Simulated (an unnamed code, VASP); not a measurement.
## ZnGa37O57 (partly crystallised Ga2O3): VASP beside the unnamed code

One calculation is typed for both programs; each brings its own data sets. How far apart do they land? Of the first pair: The structure shown is the start of the unnamed-code relaxation below; VASP solves that cell, so the two are compared at the walk's first step.

Main program and level: unnamed code; plane waves, with VASP 6.6.1 beside it; revPBE.

### 1. Set-up

The cell holds 95 atoms: 37 Ga, 1 Zn and 57 O. Its edges and angles: a = 10.264 Å, b = 10.264 Å, c = 10.264 Å, α = 90.0°, β = 90.0°, γ = 90.0°. It derives from Ga2O3 (partly crystallised Ga2O3). As first built, before any earlier steps moved the atoms or strained the cell (in the runner's words): 95 atoms (38 Fe, 57 O) placed at random at 4.7 g/cm^3, melted at 5000 K for 10 ps at fixed volume with the Morse and Coulomb pair potential with partial charges (Pedone, Malavasi, Menziani, Cormack and Segre, J. Phys. Chem. B 110, 11780 (2006)). Quenched from 5000 K to 300 K at 50 K/ps and fixed volume, held 5 ps, then minimised at fixed cell. Then Fe was replaced by Ga and the cell scaled by 1.003 (the potential has no terms for the new elements, so the cell is a start for a DFT relaxation). Nearest the centre at fractional (0.910, 0.221, 0.085): Zn38 at 0.00 Å, O42 at 1.85 Å, O53 at 1.89 Å, O74 at 1.90 Å, O55 at 1.97 Å, O59 at 2.71 Å, O71 at 2.87 Å, Ga21 at 3.14 Å.

### 2. The unnamed code: relaxation, revPBE

The unnamed code runs on its PAW soft_1 files.

The two programs are compared at the cell with which this relaxation starts, whose forces are those of its first step.

input.yaml reads:

```yaml
crystal:
  lattice:
    - [10.2635, 0.0, 0.0]
    - [0.0, 10.2635, 0.0]
    - [0.0, 0.0, 10.2635]
  atoms:
    - { symbol: Ga, position: [0.30261, 0.39319, 0.86778] }
    - { symbol: Ga, position: [0.53396, 0.78708, 0.13518] }
    - { symbol: Ga, position: [0.90894, 0.98652, 0.80808] }
    - { symbol: Ga, position: [0.96739, 0.25088, 0.7679] }
    - { symbol: Ga, position: [0.81188, 0.92088, 0.11561] }
    - { symbol: Ga, position: [0.07651, 0.48073, 0.03033] }
[... 1 atom line left out ...]
    - { symbol: Ga, position: [0.86726, 0.36076, 0.35874] }
[... 3 atom lines left out ...]
    - { symbol: Ga, position: [0.18211, 0.05602, 0.72002] }
[... 5 atom lines left out ...]
    - { symbol: Ga, position: [0.69696, 0.46855, 0.1554] }
    - { symbol: Ga, position: [0.13412, 0.01276, 0.02642] }
[... 1 atom line left out ...]
    - { symbol: Ga, position: [0.67493, 0.29636, 0.90434] }
    - { symbol: Ga, position: [0.22854, 0.28675, 0.18991] }
    - { symbol: Ga, position: [0.77606, 0.15069, 0.53203] }
[... 6 atom lines left out ...]
    - { symbol: Ga, position: [0.08363, 0.79616, 0.55478] }
[... 1 atom line left out ...]
    - { symbol: Ga, position: [0.45008, 0.89456, 0.6704] }
[... 4 atom lines left out ...]
    - { symbol: Ga, position: [0.5688, 0.62672, 0.40016] }
    - { symbol: Ga, position: [0.61099, 0.15896, 0.1866] }
[... 3 atom lines left out ...]
    - { symbol: O, position: [0.85839, 0.28707, 0.92512], spin: 0.6 }
    - { symbol: O, position: [0.5584, 0.48545, 0.27499] }
    - { symbol: O, position: [0.6571, 0.46387, 0.97964] }
[... 1 atom line left out ...]
    - { symbol: O, position: [0.84581, 0.12543, 0.69772] }
[... 5 atom lines left out ...]
    - { symbol: O, position: [0.99537, 0.86543, 0.95916] }
    - { symbol: O, position: [0.98352, 0.06619, 0.15187], spin: 0.6 }
[... 1 atom line left out ...]
    - { symbol: O, position: [0.76323, 0.28471, 0.19042], spin: 0.6 }
    - { symbol: O, position: [0.13117, 0.59572, 0.19155] }
    - { symbol: O, position: [0.27353, 0.41141, 0.32823] }
    - { symbol: O, position: [0.69615, 0.01012, 0.24209] }
    - { symbol: O, position: [0.78228, 0.02586, 0.95888] }
[... 3 atom lines left out ...]
    - { symbol: O, position: [0.69667, 0.7943, 0.03606] }
[... 1 atom line left out ...]
    - { symbol: O, position: [0.62076, 0.31139, 0.73007] }
    - { symbol: O, position: [0.90339, 0.40709, 0.68579] }
[... 1 atom line left out ...]
    - { symbol: O, position: [0.56024, 0.20305, 0.01508] }
    - { symbol: O, position: [0.26787, 0.96912, 0.88234] }
    - { symbol: O, position: [0.95017, 0.60895, 0.00057] }
    - { symbol: O, position: [0.05078, 0.10793, 0.87094] }
    - { symbol: O, position: [0.83333, 0.52519, 0.26227] }
[... 1 atom line left out ...]
    - { symbol: O, position: [0.04857, 0.33167, 0.13454], spin: 0.6 }
[... 1 atom line left out ...]
    - { symbol: O, position: [0.17959, 0.88252, 0.15569] }
[... 1 atom line left out ...]
    - { symbol: O, position: [0.90715, 0.16233, 0.40201] }
[... 3 atom lines left out ...]
    - { symbol: O, position: [0.03486, 0.40207, 0.41635] }
[... 1 atom line left out ...]
    - { symbol: O, position: [0.19761, 0.1698, 0.35555] }
[... 4 atom lines left out ...]
    - { symbol: O, position: [0.11589, 0.41559, 0.85471] }
    - { symbol: O, position: [0.91244, 0.80568, 0.21669] }
[... 2 atom lines left out ...]
    - { symbol: O, position: [0.28393, 0.42506, 0.0539] }
    - { symbol: O, position: [0.73477, 0.33088, 0.48597] }
    - { symbol: O, position: [0.26219, 0.1447, 0.0775] }
magnetization:
  spin_polarized: true
kpoints:
  mp_grid: { grid: [1, 1, 1] }
hamiltonian:
  xc: revpbe
  pseudopotentials: { kind: paw, paw: { folder: soft_1 } }
scf:
  occupations: { method: fermi_dirac, width: 0.025 }
  lower_state_search: "off"
output:
  forces: true
  eigenvalues: true
relax:
  f_tol: 0.05
  max_steps: 90
```

Run with:

```console
> dft run input.yaml --threads 4 --pin off --max-ram 8192MiB --backend cpu --events-out ev --progress --plain --runs-dir out
```

Numbers of over 12 decimals in the logs are rounded to 6 here.

What it wrote:

```text
Engine: dft, aarch64-unknown-linux-gnu
Pseudopotentials: kind: paw
Pseudopotential: Ga, paw, valence charge 13, recommended cutoff 420 eV (normal), soft_1/Ga.paw
Pseudopotential: Zn, paw, valence charge 12, recommended cutoff 420 eV (normal), soft_1/Zn.paw
Pseudopotential: O, paw, valence charge 6, recommended cutoff 420 eV (normal), soft_1/O.paw
Functional definition: revPBE
  parameter kappa = 1.245
  parameter beta = 0.066725
  exchange = pbe_x(kappa = kappa, mu = beta*pi^2/3)
  correlation = pbe_c(beta = beta)
Crystal: 95 atoms, lattice volume = 1081.151 Å³
Basis set: ecut = 420 eV, 21247 PW (Γ), exchange–correlation on 144×144×144 points (8 copies of the dense FFT grid, shifted against one another)
Bands: 514, of which v1, the nominal top of the filled ones, is band 418 counted from 1 (417 counted from 0)
Symmetry: 1 space group operations
Space group: P1 (ITA 1), of the structure as read, at distance tolerance 1.0e-4 Å
Magnetic group: BNS 1.1 (UNI 1), of the structure as read, at distance tolerance 1.0e-4 Å
k-points: 1
Non-local potential: Ga, projectors of the file, l = 0: 2, l = 1: 2, l = 2: 3, l = 3: 1
Non-local potential: Zn, projectors of the file, l = 0: 2, l = 1: 2, l = 2: 3, l = 3: 1
Non-local potential: O, projectors of the file, l = 0: 2, l = 1: 2, l = 2: 1
PAW form: soft (Blöchl's): semilocal exchange-correlation on the pseudo side does not see the compensation charge
PAW frozen core: Ga, regenerated for the run's functional, and the local potential with it (the file was generated under x = pbe(κ = 0.804, μ = 0.219515), c = pbe(β = 0.066725))
PAW frozen core: Zn, regenerated for the run's functional, and the local potential with it (the file was generated under x = pbe(κ = 0.804, μ = 0.219515), c = pbe(β = 0.066725))
PAW frozen core: O, regenerated for the run's functional, and the local potential with it (the file was generated under x = pbe(κ = 0.804, μ = 0.219515), c = pbe(β = 0.066725))
PAW one-centre angular grid: Ga, 590 points (default); XC on 64 Gauss nodes
PAW one-centre angular grid: Zn, 590 points (default); XC on 64 Gauss nodes
PAW one-centre angular grid: O, 110 points (default); XC on 64 Gauss nodes
Initial density: superposition of atomic densities (chi_scale 0.1, normalization cell, long waves kept (reshape's long-wave potential 0.13 eV rms))
Starting moments: Σ|m| = 3 μB on 5 of 95 sites
Initial wavefunctions: pseudopotential atomic-orbital guess
Functional: x = revpbe(κ = 1.245, μ = 0.219515), c = pbe(β = 0.066725)
SCF iter   1: F=—  HF=-175896.936953 eV  |F-HF|=—  |Δ(HF+E_count)|=         —  Δρ=6.04e-2 (↑5.81e-2 ↓6.04e-2)  dr2=7.11e1  dr2_m=1.19e0  M=0.996 μB ∫|m|=1.371 μB  β_m=0.30  ethr=3.10e-3  ⟨swp⟩=5.0  Hψ=3306  notcnv=0  defer=101
preconditioner: auto → Kerker (q_TF=auto, 2.613 Å⁻¹)  [metal: Δε(μ)=0.013 eV  Ē_g=18.147 eV  σ=0.025 eV  W_gap=0.13  n_scr=340 (ndim 8)  ℏωp=32.6 eV  f_vac=0.012  D(μ)=19.85/eV (n_scr^D=92)]
spin=Collinear: Kerker preconditioning applied to the charge; magnetization (m = ρ↑ − ρ↓) channel mixes plain (no charge-response kernel on spin).
SCF iter   2: F=—  HF=-175885.614240 eV  |F-HF|=—  |Δ(HF+E_count)|=    1.13e1  Δρ=4.14e-2 (↑4.01e-2 ↓4.14e-2)  dr2=3.53e1  dr2_m=6.15e-1  M=0.940 μB ∫|m|=1.259 μB  β_m=0.30  ethr=3.10e-3  ⟨swp⟩=2.0  Hψ=1535  notcnv=0  defer=178
preconditioner: auto → Resta (q_TF=auto, 2.613 Å⁻¹)  ε∞=4.4  [insulator: Δε(μ)=0.076 eV  Ē_g=17.812 eV  σ=0.025 eV  W_gap=0.64  n_scr=340 (ndim 8)  ℏωp=32.6 eV  f_vac=0.013  D(μ)=14.00/eV (n_scr^D=80)  ε∞_Penn≈4.4]
spin=Collinear: Resta preconditioning applied to the charge; magnetization (m = ρ↑ − ρ↓) channel mixes plain (no charge-response kernel on spin).
SCF iter   3: F=—  HF=-175874.894674 eV  |F-HF|=—  |Δ(HF+E_count)|=    1.07e1  Δρ=1.70e-2 (↑1.20e-2 ↓1.70e-2)  dr2=6.39e0  dr2_m=6.39e-1  M=1.000 μB ∫|m|=1.360 μB  β_m=0.30  ethr=3.10e-3  ⟨swp⟩=2.5  Hψ=1758  notcnv=0  defer=178
SCF iter   4: F=—  HF=-175874.074432 eV  |F-HF|=—  |Δ(HF+E_count)|=   8.20e-1  Δρ=8.79e-3 (↑8.79e-3 ↓8.72e-3)  dr2=2.01e0  dr2_m=1.78e-1  M=0.986 μB ∫|m|=1.227 μB  β_m=0.30  ethr=7.65e-4  ⟨swp⟩=2.0  Hψ=1117  notcnv=0  defer=178
SCF iter   5: F=—  HF=-175874.309203 eV  |F-HF|=—  |Δ(HF+E_count)|=   2.35e-1  Δρ=8.65e-3 (↑4.38e-3 ↓8.65e-3)  dr2=1.17e0  dr2_m=2.28e-1  M=0.753 μB ∫|m|=1.012 μB  β_m=0.30  ethr=2.40e-4  ⟨swp⟩=3.0  Hψ=1592  notcnv=0  defer=178
SCF iter   6: F=—  HF=-175874.455276 eV  |F-HF|=—  |Δ(HF+E_count)|=   1.46e-1  Δρ=4.74e-3 (↑4.03e-3 ↓4.74e-3)  dr2=4.09e-1  dr2_m=5.42e-2  M=0.982 μB ∫|m|=1.173 μB  β_m=0.30  ethr=1.40e-4  ⟨swp⟩=2.0  Hψ=1478  notcnv=0  defer=178
SCF iter   7: F=—  HF=-175874.588038 eV  |F-HF|=—  |Δ(HF+E_count)|=   1.33e-1  Δρ=3.13e-3 (↑3.05e-3 ↓3.13e-3)  dr2=1.72e-1  dr2_m=2.80e-2  M=0.992 μB ∫|m|=1.167 μB  β_m=0.30  ethr=4.90e-5  ⟨swp⟩=3.0  Hψ=1631  notcnv=0  defer=178
[...]
--- Relaxed structure (9 steps of the walk, 8 accepted, 0 SCFs on fresh bases) ---
  F+E_penalty+E_count = -175875.15196677 eV   max|allowed force component| = 4.550e-2 eV/Å
  atoms:
    - { symbol: Ga, position: [0.303986, 0.394267, 0.873686] }
    - { symbol: Ga, position: [0.535779, 0.790865, 0.136134] }
    - { symbol: Ga, position: [0.910144, 0.983588, 0.798788] }
    - { symbol: Ga, position: [0.961715, 0.247479, 0.765321] }
    - { symbol: Ga, position: [0.820248, 0.928049, 0.117914] }
    - { symbol: Ga, position: [0.072325, 0.477619, 0.036996] }
    - { symbol: Ga, position: [0.448850, 0.382611, 0.387379] }
    - { symbol: Ga, position: [0.866510, 0.359905, 0.354099] }
    - { symbol: Ga, position: [0.127280, 0.559095, 0.376136] }
    - { symbol: Ga, position: [0.726707, 0.448978, 0.629722] }
    - { symbol: Ga, position: [0.054410, 0.748217, 0.107147] }
    - { symbol: Ga, position: [0.181881, 0.056550, 0.719365] }
    - { symbol: Ga, position: [0.174094, 0.308215, 0.497194] }
    - { symbol: Ga, position: [0.273721, 0.839797, 0.322423] }
    - { symbol: Ga, position: [0.334485, 0.601043, 0.615973] }
    - { symbol: Ga, position: [0.480441, 0.189489, 0.683673] }
    - { symbol: Ga, position: [0.378526, 0.108991, 0.421391] }
    - { symbol: Ga, position: [0.692290, 0.468874, 0.158400] }
    - { symbol: Ga, position: [0.128864, 0.012910, 0.025211] }
    - { symbol: Ga, position: [0.322717, 0.602411, 0.111626] }
    - { symbol: Ga, position: [0.670675, 0.296410, 0.904668] }
    - { symbol: Ga, position: [0.228870, 0.288007, 0.193304] }
    - { symbol: Ga, position: [0.774450, 0.151165, 0.526749] }
    - { symbol: Ga, position: [0.055520, 0.502025, 0.705104] }
    - { symbol: Zn, position: [0.908077, 0.218228, 0.086308] }
[...]
- { symbol: Ga, position: [0.623691, 0.922614, 0.907444] }
    - { symbol: Ga, position: [0.450521, 0.894779, 0.665615] }
    - { symbol: Ga, position: [0.040224, 0.058056, 0.335975] }
    - { symbol: Ga, position: [0.631812, 0.922904, 0.403195] }
    - { symbol: Ga, position: [0.400226, 0.099041, 0.968422] }
    - { symbol: Ga, position: [0.319369, 0.790752, 0.873159] }
    - { symbol: Ga, position: [0.565634, 0.630678, 0.401956] }
    - { symbol: Ga, position: [0.611556, 0.165639, 0.191471] }
    - { symbol: O, position: [0.993784, 0.667307, 0.450386] }
    - { symbol: O, position: [0.635654, 0.760506, 0.294462] }
    - { symbol: O, position: [0.555543, 0.802372, 0.550088] }
    - { symbol: O, position: [0.851244, 0.278957, 0.918660] }
    - { symbol: O, position: [0.553634, 0.489141, 0.277236] }
    - { symbol: O, position: [0.657402, 0.463839, 0.980551] }
    - { symbol: O, position: [0.797829, 0.854115, 0.476171] }
    - { symbol: O, position: [0.844689, 0.121691, 0.690774] }
    - { symbol: O, position: [0.538196, 0.030033, 0.773783] }
    - { symbol: O, position: [0.420318, 0.947862, 0.357800] }
    - { symbol: O, position: [0.124145, 0.917608, 0.410753] }
    - { symbol: O, position: [0.237815, 0.694777, 0.458872] }
    - { symbol: O, position: [0.339692, 0.037086, 0.612257] }
    - { symbol: O, position: [0.995300, 0.864675, 0.959402] }
    - { symbol: O, position: [0.983426, 0.055363, 0.153781] }
    - { symbol: O, position: [0.465040, 0.220717, 0.286290] }
    - { symbol: O, position: [0.753767, 0.291025, 0.197492] }
    - { symbol: O, position: [0.133402, 0.595493, 0.190783] }
    - { symbol: O, position: [0.271229, 0.412166, 0.335502] }
    - { symbol: O, position: [0.694520, 0.011471, 0.237474] }
    - { symbol: O, position: [0.781952, 0.023514, 0.951352] }
    - { symbol: O, position: [0.730063, 0.601736, 0.496212] }
    - { symbol: O, position: [0.489498, 0.640289, 0.036328] }
    - { symbol: O, position: [0.465728, 0.528978, 0.512507] }
[...]
- { symbol: O, position: [0.393693, 0.265552, 0.529989] }
    - { symbol: O, position: [0.118201, 0.417728, 0.862156] }
    - { symbol: O, position: [0.912388, 0.802516, 0.215721] }
    - { symbol: O, position: [0.610622, 0.078915, 0.502453] }
    - { symbol: O, position: [0.689722, 0.594987, 0.741283] }
    - { symbol: O, position: [0.294680, 0.423542, 0.059411] }
    - { symbol: O, position: [0.735807, 0.331900, 0.486079] }
    - { symbol: O, position: [0.257622, 0.143807, 0.080052] }
```

The job ended after 9.8 min (4 threads of Arm Neoverse V1, shared host; peak memory 3 GiB).

The column dr2 measures how far the density is from self-consistency, as an energy; F and HF (Harris–Foulkes) agree once it is small.

(Part 1 of 2 ends here.)

[Lines on the potential files, build, host, timing and source positions are cut from VASP's logs without a mark.]

[Logs are printed without paths, hosts, clocks, repeated set-up lines and the standing remarks that a program may print on its own settings, such as how far it seeks lower states.]

[Hosts, paths, dates, database ids (printed as entryN), source tags and the programs' standing remarks are cut or masked in the printed files.]

[VASP runs that did not converge can be left out without a line of their own.]
